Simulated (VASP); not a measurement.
# MgF2: the relaxed cell at several levels, part 2 of 2

Which functional gives the lattice of MgF2 as experiment finds it, and is a dearer one worth its cost? LASPH is on for some levels and off for others; the table marks which. The start is a cell from a database of measured crystal structures.

VASP 6.6.1, plane waves and PAW; the level of theory is named at each step.

So far. Step 2 (Relaxation with PBE): It ends with a largest force of 0.001 eV/Å and a pressure of 0.03 GPa. The volume lies +5.4 % from that of the database's start. The conventional cell has a = 4.684 and c = 3.084 Å.

### Step 3. Relaxation with LDA

This step: LDA; plane waves and PAW (Mg, F) (VASP 6.6.1).

LDA, the lowest rung, knows the local density alone.

INCAR

```
SYSTEM = MgF2
PREC = Accurate
ENCUT = 560
EDIFF = 1E-06
NELM = 100
ISMEAR = -1
SIGMA = 0.05
LREAL = .FALSE.
ALGO = Normal
GGA = CA
NBANDS = 22
LORBIT = 11
LWAVE = .FALSE.
LCHARG = .FALSE.
KPAR = 2
IBRION = 2
NSW = 60
ISIF = 3
EDIFFG = -0.01
```

POSCAR

```
MgF2
1.0
    4.5967000000      0.0000000000      0.0000000000
    0.0000000000      4.5967000000      0.0000000000
    0.0000000000      0.0000000000      3.0376000000
Mg F
2 4
Direct
    0.0000000000      0.0000000000      0.0000000000
    0.5000000000      0.5000000000      0.5000000000
    0.3018000000      0.3018000000      0.0000000000
    0.1982000000      0.8018000000      0.5000000000
    0.6982000000      0.6982000000      0.0000000000
    0.8018000000      0.1982000000      0.5000000000
```

KPOINTS

```
Automatic mesh
0
Gamma
4 4 6
0 0 0
```

PAW data sets: Mg and F (PBE family, release 64).

Started as:

```bash
mpirun -np 2 vasp_std
```

What it wrote:

```text
[banner, memory and clock lines left out]
running    2 mpi-ranks, on    1 nodes
 distrk:  each k-point on    1 cores,    2 groups
 distr:  one band on    1 cores,    1 groups

 POSCAR found type information on POSCAR MgF
 POSCAR found :  2 types and       6 ions
|                                                                             |
|               ----> ADVICE to this user running VASP <----                  |
|                                                                             |
|     You enforced a specific xc type in the INCAR file but a different       |
|     [... a line on the potential file left out ...]
|     I HOPE YOU KNOW WHAT YOU ARE DOING!                                     |
|                                                                             |

 LDA part: xc-table for (Slater(with rela. corr.)+CA(PZ))
 , standard interpolation
 POSCAR, INCAR and KPOINTS ok, starting setup
 FFT: planning ... GRIDC
 FFT: planning ... GRID_SOFT
 FFT: planning ... GRID
 WAVECAR not read
 entering main loop
       N       E                     dE             d eps       ncg     rms          rms(c)
DAV:   1     0.197151931901E+03    0.19715E+03   -0.18751E+04  1080   0.146E+03
DAV:   2    -0.271430918714E+02   -0.22430E+03   -0.21667E+03  1376   0.325E+02
DAV:   3    -0.369245958875E+02   -0.97815E+01   -0.97526E+01  1308   0.679E+01
DAV:   4    -0.369850150316E+02   -0.60419E-01   -0.60411E-01  1230   0.612E+00
DAV:   5    -0.369853371014E+02   -0.32207E-03   -0.32205E-03  1266   0.445E-01    0.859E+00
DAV:   6    -0.349200468375E+02    0.20653E+01   -0.73923E+00  1242   0.201E+01    0.289E+00
DAV:   7    -0.348734946603E+02    0.46552E-01   -0.74873E-02  1098   0.200E+00    0.176E+00
DAV:   8    -0.348494565654E+02    0.24038E-01   -0.31537E-02  1272   0.203E+00    0.165E-01
DAV:   9    -0.348493845409E+02    0.72024E-04   -0.18275E-03  1200   0.328E-01    0.649E-02
DAV:  10    -0.348494092262E+02   -0.24685E-04   -0.14304E-04  1260   0.101E-01    0.410E-03
DAV:  11    -0.348494091874E+02    0.38728E-07   -0.30758E-06  1110   0.139E-02
   1 F= -.34849409E+02 E0= -.34849409E+02  d E =-.348494E+02
 curvature:   0.00 expect dE= 0.000E+00 dE for cont linesearch  0.000E+00
 trial: gam= 0.00000 g(F)=  0.307E-02 g(S)=  0.419E-01 ort = 0.000E+00 (trialstep = 0.100E+01)
 search vector abs. value=  0.450E-01
 bond charge predicted
       N       E                     dE             d eps       ncg     rms          rms(c)
DAV:   1    -0.352199080256E+02   -0.37050E+00   -0.68875E+00  1176   0.236E+01    0.476E+00
DAV:   2    -0.348769820927E+02    0.34293E+00   -0.13396E+00  1188   0.910E+00    0.611E-01
DAV:   3    -0.348724472416E+02    0.45349E-02   -0.15973E-02  1086   0.100E+00    0.304E-01
DAV:   4    -0.348700468547E+02    0.24004E-02   -0.18992E-03  1242   0.416E-01    0.564E-02
DAV:   5    -0.348700276302E+02    0.19225E-04   -0.14343E-04  1176   0.927E-02    0.116E-02
DAV:   6    -0.348700326244E+02   -0.49942E-05   -0.32251E-06  1050   0.161E-02    0.555E-03
DAV:   7    -0.348700322820E+02    0.34243E-06   -0.11007E-06   648   0.844E-03
   2 F= -.34870032E+02 E0= -.34870032E+02  d E =-.206231E-01
[...]
3 F= -.34870221E+02 E0= -.34870221E+02  d E =-.208120E-01
[...]
4 F= -.34870214E+02 E0= -.34870214E+02  d E =-.208053E-01
[...]
5 F= -.34870328E+02 E0= -.34870328E+02  d E =-.113384E-03
 trial-energy change:   -0.000113  1 .order   -0.000112   -0.000140   -0.000085
 step:   2.4953(harm=  2.4953)  dis= 0.00134  next Energy=   -34.870391 (dE=-0.177E-03)
 bond charge predicted
       N       E                     dE             d eps       ncg     rms          rms(c)
DAV:   1    -0.348705983121E+02   -0.26962E-03   -0.57387E-02  1056   0.206E+00    0.122E-01
DAV:   2    -0.348704862804E+02    0.11203E-03   -0.75583E-04  1296   0.228E-01    0.689E-02
DAV:   3    -0.348703987598E+02    0.87521E-04   -0.64334E-05  1236   0.816E-02    0.104E-02
DAV:   4    -0.348703968377E+02    0.19221E-05   -0.77493E-06  1164   0.239E-02    0.287E-03
DAV:   5    -0.348703968187E+02    0.18980E-07   -0.15838E-07   582   0.461E-03
   6 F= -.34870397E+02 E0= -.34870397E+02  d E =-.182351E-03
 curvature:  -1.27 expect dE=-0.248E-04 dE for cont linesearch -0.215E-06
 trial: gam=-0.01541 g(F)=  0.264E-05 g(S)=  0.168E-04 ort = 0.494E-05 (trialstep = 0.129E+01)
 search vector abs. value=  0.193E-04
 reached required accuracy - stopping structural energy minimisation
```

Elapsed: 18 s, on 2 MPI ranks of Intel Xeon 6975P-C (Granite Rapids), shared host; peak memory 0.33 GiB.

From OUTCAR (step 3):

```text
 Found     24 irreducible k-points:

   NELECT =      32.0000    total number of electrons

 E-fermi :  -0.2966

 k-point     1 :       0.0000    0.0000    0.0000
  band No.  band energies     occupation
    ...
     12      -2.6381      2.00000
     13      -2.0791      2.00000
     14      -1.6534      2.00000
     15      -1.6534      2.00000
     16      -1.3227      2.00000
     17       5.7743      0.00000
     18      10.8324      0.00000
     19      10.8324      0.00000
     20      12.2038      0.00000
     21      13.0289      0.00000
    ...

 k-point     2 :       0.2500    0.0000    0.0000
  band No.  band energies     occupation
    ...
     12      -2.5581      2.00000
     13      -2.2133      2.00000
     14      -2.1625      2.00000
     15      -1.7041      2.00000
     16      -1.4838      2.00000
     17       6.5426      0.00000
     18       9.9405      0.00000
     19      11.2239      0.00000
     20      12.3896      0.00000
     21      13.5735      0.00000
    ...

  Total        0.0179478      0.0179478      0.0380203      0.0000000      0.0000000      0.0000000
  in kB        0.4614366      0.4614366      0.9774970      0.0000000      0.0000000      0.0000000
  external PRESSURE =       0.6334567 kB  Pullay stress =       0.0000000 kB

  energy-cutoff  :      560.00
  volume of cell :       62.32
      direct lattice vectors                 reciprocal lattice vectors
     4.549810456  0.000000000  0.000000000     0.219789376  0.000000000  0.000000000
     0.000000000  4.549810456  0.000000000     0.000000000  0.219789376  0.000000000
     0.000000000  0.000000000  3.010397400     0.000000000  0.000000000  0.332182057

 POSITION                                       TOTAL-FORCE (eV/Angst)
 -----------------------------------------------------------------------------------
      4.54981      0.00000      0.00000         0.000000      0.000000      0.000000
      2.27491      2.27491      1.50520         0.000000      0.000000      0.000000
      1.37843      1.37843      0.00000        -0.002614     -0.002614     -0.000000
      0.89647      3.65334      1.50520         0.002614     -0.002614      0.000000
      3.17138      3.17138      0.00000         0.002614      0.002614      0.000000
      3.65334      0.89647      1.50520        -0.002614      0.002614      0.000000
 -----------------------------------------------------------------------------------
    total drift:                                0.000000      0.000000     -0.000000

  FREE ENERGIE OF THE ION-ELECTRON SYSTEM (eV)
  ---------------------------------------------------
  free  energy   TOTEN  =       -34.8703968187 eV

  energy  without entropy=      -34.8703968187  energy(sigma->0) =      -34.87039682

 total charge
# of ion       s       p       d       tot
------------------------------------------
    1        0.137   0.179   0.091   0.406
    2        0.137   0.179   0.091   0.406
    3        1.718   4.415   0.000   6.133
    4        1.718   4.415   0.000   6.133
    5        1.718   4.415   0.000   6.133
    6        1.718   4.415   0.000   6.133
--------------------------------------------------
tot          7.146  18.019   0.181  25.346

[... 9 parts as in an earlier step ...]

[... 5 further parts left out ...]
```

The PAW data sets were made with PBE, though LDA sets exist; this is a small mismatch.

Relaxation path:

| step | energy less that of the first step (eV) | largest force (eV/Å) | pressure (GPa) | volume (Å³) |
| --- | --- | --- | --- | --- |
| 1 | 0.0000 | 0.1261 | -3.28 | 64.18 |
| 2 | -0.0206 | 0.0042 | 0.36 | 62.17 |
| 3 | -0.0208 | 0.0160 | 0.01 | 62.34 |
| 4 | -0.0208 | 0.0133 | 0.07 | 62.31 |
| 5 | -0.0209 | 0.0065 | 0.07 | 62.31 |
| 6 | -0.0210 | 0.0037 | 0.06 | 62.32 |

| conventional cell, symmetrised | before | after | change |
| --- | --- | --- | --- |
| a (Å) | 4.597 | 4.550 | -1.0 % |
| b (Å) | 4.597 | 4.550 | -1.0 % |
| c (Å) | 3.038 | 3.010 | -0.9 % |
| volume (Å³/atom) | 10.70 | 10.39 | -2.9 % |

Final coordinates:

```xyz
6
Lattice="4.5498 0.0000 0.0000 0.0000 4.5498 0.0000 0.0000 0.0000 3.0104" Properties=species:S:1:pos:R:3 pbc="T T T"
Mg    0.0000    0.0000    0.0000
Mg    2.2749    2.2749    1.5052
F     1.3784    1.3784    0.0000
F     0.8965    3.6533    1.5052
F     3.1714    3.1714    0.0000
F     3.6533    0.8965    1.5052
```

Numbers from this step:

* free energy (TOTEN): -34.87 eV
* Fermi energy: -0.2966 eV
* pressure: 0.06335 GPa
* SCF cycles over all ionic steps: 36
* gap on the k-mesh: 7.097 eV
* least direct gap on the k-mesh: 7.097 eV

It ends at 10.39 Å³/atom, -2.9 % from the start, with 0.06 GPa left. The conventional cell has a = 4.550 and c = 3.010 Å.

### Step 4. Relaxation with r2SCAN

This step: r2SCAN; plane waves and PAW (Mg, F) (VASP 6.6.1).

r2SCAN adds the kinetic-energy density, costs more than a GGA and is run with LASPH.

INCAR: that of step 3 with these lines changed.

```diff
@@ -9,3 +9,4 @@
 ALGO = Normal
-GGA = CA
+METAGGA = R2SCAN
+LASPH = .TRUE.
 NBANDS = 22
```

POSCAR is that of step 3.

KPOINTS is that of step 3.

Started as:

```bash
mpirun -np 2 vasp_std
```

What it wrote:

```text
[banner, memory and clock lines left out]
running    2 mpi-ranks, on    1 nodes
[...]
[... a notice as in an earlier step ...]

 LDA part: xc-table for (None), standard interpolation
 POSCAR, INCAR and KPOINTS ok, starting setup
[...]
entering main loop
       N       E                     dE             d eps       ncg     rms          rms(c)
DAV:   1     0.184115322372E+03    0.18412E+03   -0.19412E+04  1104   0.149E+03
DAV:   2    -0.457801984580E+02   -0.22990E+03   -0.22160E+03  1380   0.339E+02
DAV:   3    -0.555255731320E+02   -0.97454E+01   -0.97185E+01  1308   0.692E+01
DAV:   4    -0.555791319014E+02   -0.53559E-01   -0.53552E-01  1212   0.588E+00
[...]
DAV:  12    -0.438393762389E+02    0.59100E-05   -0.15537E-04  1206   0.102E-01    0.175E-02
DAV:  13    -0.438393729573E+02    0.32816E-05   -0.13269E-05  1188   0.303E-02    0.198E-03
DAV:  14    -0.438393728960E+02    0.61281E-07   -0.35603E-07   786   0.560E-03
   1 F= -.43839373E+02 E0= -.43839373E+02  d E =-.438394E+02
[...]
DAV:   3    -0.438406263403E+02    0.13555E-03   -0.21637E-04  1224   0.144E-01    0.442E-02
DAV:   4    -0.438405963479E+02    0.29992E-04   -0.59806E-05  1242   0.818E-02    0.954E-03
DAV:   5    -0.438405975189E+02   -0.11710E-05   -0.12961E-05  1182   0.286E-02    0.495E-03
DAV:   6    -0.438405973443E+02    0.17459E-06   -0.41151E-07   648   0.704E-03
   2 F= -.43840597E+02 E0= -.43840597E+02  d E =-.122445E-02
 trial-energy change:   -0.001224  1 .order   -0.001227   -0.001798   -0.000656
 step:   1.5743(harm=  1.5743)  dis= 0.00462  next Energy=   -43.840788 (dE=-0.141E-02)
[...]
N       E                     dE             d eps       ncg     rms          rms(c)
DAV:   1    -0.438409563512E+02   -0.35883E-03   -0.19553E-01  1056   0.382E+00    0.160E-01
DAV:   2    -0.438408436367E+02    0.11271E-03   -0.46114E-03  1164   0.549E-01    0.571E-02
DAV:   3    -0.438407985276E+02    0.45109E-04   -0.70458E-05  1230   0.824E-02    0.255E-02
DAV:   4    -0.438407884202E+02    0.10107E-04   -0.20414E-05  1242   0.479E-02    0.538E-03
DAV:   5    -0.438407887770E+02   -0.35687E-06   -0.44303E-06  1134   0.166E-02
   3 F= -.43840789E+02 E0= -.43840789E+02  d E =-.141588E-02
[...]
reached required accuracy - stopping structural energy minimisation
```

Elapsed: 56 s, on 2 MPI ranks; peak memory 0.38 GiB; 88 s of CPU time.

Parts of OUTCAR (step 4):

```text
  Total       -0.0033925     -0.0033925      0.0078098     -0.0000000      0.0000000      0.0000000
  in kB       -0.0844703     -0.0844703      0.1944589     -0.0000000      0.0000000      0.0000000
  external PRESSURE =       0.0085061 kB  Pullay stress =       0.0000000 kB

 POSITION                                       TOTAL-FORCE (eV/Angst)
 -----------------------------------------------------------------------------------
      0.00000      0.00000      0.00000         0.000000      0.000000      0.000000
      2.30243      2.30243      1.51726        -0.000000      0.000000      0.000000
      1.39438      1.39438      0.00000         0.002197      0.002197     -0.000000
      0.90805      3.69680      1.51726        -0.002197      0.002197     -0.000000
      3.21048      3.21048      0.00000        -0.002197     -0.002197      0.000000
      3.69680      0.90805      1.51726         0.002197     -0.002197      0.000000
 -----------------------------------------------------------------------------------
    total drift:                                0.000000     -0.000000     -0.000000

  FREE ENERGIE OF THE ION-ELECTRON SYSTEM (eV)
  ---------------------------------------------------
  free  energy   TOTEN  =       -43.8407887770 eV

  energy  without entropy=      -43.8407887770  energy(sigma->0) =      -43.84078878

[... 2 parts as in an earlier step ...]

[... 2 further parts left out ...]
[key lines of the parts left out:]
E-fermi :  -0.6971
```

The PAW data sets were made with PBE, which is usual practice but a small mismatch for other functionals.

Step by step:

| step | energy less that of the first step (eV) | largest force (eV/Å) | pressure (GPa) | volume (Å³) |
| --- | --- | --- | --- | --- |
| 1 | 0.0000 | 0.0861 | 0.17 | 64.18 |
| 2 | -0.0012 | 0.0327 | 0.04 | 64.29 |
| 3 | -0.0014 | 0.0031 | 0.00 | 64.35 |

| conventional cell, symmetrised | before | after | change |
| --- | --- | --- | --- |
| a (Å) | 4.597 | 4.605 | +0.2 % |
| b (Å) | 4.597 | 4.605 | +0.2 % |
| c (Å) | 3.038 | 3.035 | -0.1 % |
| volume (Å³/atom) | 10.70 | 10.72 | +0.3 % |

The relaxed structure:

```
Mg F
1.0
     4.60486    0.00000    0.00000
     0.00000    4.60486    0.00000
     0.00000    0.00000    3.03452
Mg F
2 4
Direct
  0.00000 0.00000 0.00000
  0.50000 0.50000 0.50000
  0.30281 0.30281 0.00000
  0.19719 0.80281 0.50000
  0.69719 0.69719 0.00000
  0.80281 0.19719 0.50000
```

It ends at 10.72 Å³/atom, +0.3 % from the start, with 0.00 GPa left. The conventional cell has a = 4.605 and c = 3.035 Å.

### Step 5. Relaxation with PBE + D3(BJ)

This step: PBE with D3(BJ); plane waves and PAW (Mg, F) (VASP 6.6.1).

A dispersion term adds the long-range attraction that semilocal functionals lack. D3 with Becke-Johnson damping keeps a finite attraction at short range.

INCAR: that of step 4 with these lines changed.

```diff
@@ -9,4 +9,4 @@
 ALGO = Normal
-METAGGA = R2SCAN
-LASPH = .TRUE.
+GGA = PE
+IVDW = 12
 NBANDS = 22
```

POSCAR is that of step 4.

KPOINTS is that of step 4.

Started as:

```bash
mpirun -np 2 vasp_std
```

What it wrote:

```text
[... set-up lines as in an earlier step ...]
 entering main loop
       N       E                     dE             d eps       ncg     rms          rms(c)
[... 12 cycles as in an earlier step ...]
   1 F= -.32374061E+02 E0= -.32374061E+02  d E =-.323741E+02
[...]
2 F= -.32393795E+02 E0= -.32393795E+02  d E =-.197339E-01
[...]
3 F= -.32393796E+02 E0= -.32393796E+02  d E =-.197344E-01
[...]
4 F= -.32394309E+02 E0= -.32394309E+02  d E =-.513407E-03
[...]
5 F= -.32394416E+02 E0= -.32394416E+02  d E =-.620330E-03
[...]
reached required accuracy - stopping structural energy minimisation
```

The job ended after 19 s (2 MPI ranks; peak memory 0.39 GiB).

From OUTCAR (step 5):

```text
 Edisp (eV)   -0.86712

 Edisp (eV)   -0.86701

  Total      -0.00234    -0.00234     0.01925    -0.00000     0.00000     0.00000
  in kB      -0.05676    -0.05676     0.46590    -0.00000     0.00000     0.00000
  external pressure =        0.12 kB  Pullay stress =        0.00 kB

 POSITION                                       TOTAL-FORCE (eV/Angst)
 -----------------------------------------------------------------------------------
      0.00000      0.00000      0.00000        -0.000000     -0.000000      0.000000
      2.32284      2.32284      1.53344         0.000000     -0.000000      0.000000
      1.40736      1.40736      0.00000         0.000664      0.000664     -0.000000
      0.91549      3.73020      1.53344        -0.000664      0.000664      0.000000
      3.23833      3.23833      0.00000        -0.000664     -0.000664      0.000000
      3.73020      0.91549      1.53344         0.000664     -0.000664      0.000000
 -----------------------------------------------------------------------------------
    total drift:                                0.000000      0.000000     -0.000000

  FREE ENERGIE OF THE ION-ELECTRON SYSTEM (eV)
  ---------------------------------------------------
  free  energy   TOTEN  =       -32.3944161701 eV

  energy  without entropy=      -32.3944161701  energy(sigma->0) =      -32.39441617

[... 2 parts as in an earlier step ...]

[... 2 further parts left out ...]
[key lines of the parts left out:]
E-fermi :  -0.1854
```

The steps of the relaxation:

| step | energy less that of the first step (eV) | largest force (eV/Å) | pressure (GPa) | volume (Å³) |
| --- | --- | --- | --- | --- |
| 1 | 0.0000 | 0.0521 | 3.17 | 64.18 |
| 2 | -0.0197 | 0.0586 | -0.03 | 66.17 |
| 3 | -0.0197 | 0.0587 | -0.04 | 66.18 |
| 4 | -0.0202 | 0.0249 | -0.01 | 66.19 |
| 5 | -0.0204 | 0.0009 | 0.01 | 66.19 |

| conventional cell, symmetrised | before | after | change |
| --- | --- | --- | --- |
| a (Å) | 4.597 | 4.646 | +1.1 % |
| b (Å) | 4.597 | 4.646 | +1.1 % |
| c (Å) | 3.038 | 3.067 | +1.0 % |
| volume (Å³/atom) | 10.70 | 11.03 | +3.1 % |

The relaxed structure:

```xyz
6
Lattice="4.6457 0.0000 0.0000 0.0000 4.6457 0.0000 0.0000 0.0000 3.0669" Properties=species:S:1:pos:R:3 pbc="T T T"
Mg    0.0000    0.0000    0.0000
Mg    2.3228    2.3228    1.5334
F     1.4074    1.4074    0.0000
F     0.9155    3.7302    1.5334
F     3.2383    3.2383    0.0000
F     3.7302    0.9155    1.5334
```

It ends at 11.03 Å³/atom, +3.1 % from the start, with 0.01 GPa left. The conventional cell has a = 4.646 and c = 3.067 Å. Against plain PBE, the dispersion term moves a by -0.8 % and c by -0.6 %.

### Step 6. The cells as a table

This step: relaxed cells at several levels; plane waves and PAW (VASP 6.6.1).

Derived from the runs above.

Lengths are those of the conventional cell; cost is the wall time of each run, as given at its step, times its ranks, without the set-up around it; LASPH differs between rows, which moves results and costs too. Results by level, by row:

| level | volume (Å³/atom) | change from the start (%) | a (Å) | c (Å) | cost (core minutes) | LASPH |
| --- | --- | --- | --- | --- | --- | --- |
| PBE | 11.28 | 5.4 | 4.684 | 3.084 | 0.613 | off |
| LDA | 10.39 | -2.9 | 4.55 | 3.01 | 0.607 | off |
| r2SCAN | 10.72 | 0.3 | 4.605 | 3.035 | 1.87 | on |
| PBE + D3(BJ) | 11.03 | 3.1 | 4.646 | 3.067 | 0.633 | off |

### Step 7. What came out

| Property | Result |
| --- | --- |
| volume, PBE | 11.28 Å³/atom |
| volume, LDA | 10.39 Å³/atom |
| volume, r2SCAN | 10.72 Å³/atom |
| volume, PBE + D3(BJ) | 11.03 Å³/atom |

**Reading.** For MgF2 the levels give volumes between 10.39 Å³/atom (LDA) and 11.28 Å³/atom (PBE), a spread of 8.6 %, while the cost of the finished runs spans a factor of 3.1. Against the volume of the start, a cell from experiment, r2SCAN comes nearest (+0.3 %) and PBE lies farthest (+5.4 %); thermal expansion is in that cell alone. Within 2 % of it: r2SCAN. The costs hold the number of ionic steps as well as the price of the functional. Against the listed lengths the levels give a from -1.0 % to +1.9 % and c from -0.9 % to +1.5 %. Adding D3(BJ) to PBE changes the volume by -2.2 % (a by -0.8 % and c by -0.6 %). Within 0.02 Å all end in space group P4_2/mnm; the runs can't lower the symmetry of the start. LASPH is on for some levels and off for others, so differences between them are not the functional's alone. Each is a single relaxation on the plane waves of the start cell, so larger changes of volume carry a basis-set error that was not tested here. Zero-point and thermal expansion are not included.

[Lines on the potential files, build, host, timing and source positions are cut from VASP's logs without a mark.]

[Logs are printed without paths, hosts, clocks, repeated set-up lines and the standing remarks that a program may print on its own settings, such as how far it seeks lower states.]

[Hosts, paths, dates, database ids (printed as entryN), source tags and the programs' standing remarks are cut or masked in the printed files.]

[A measured line is paired with the nearest computed mode of its activity, which favours agreement.]

[In band tables of VASP the shares of atoms and orbitals are scaled to a sum of 1 inside the atoms' spheres.]
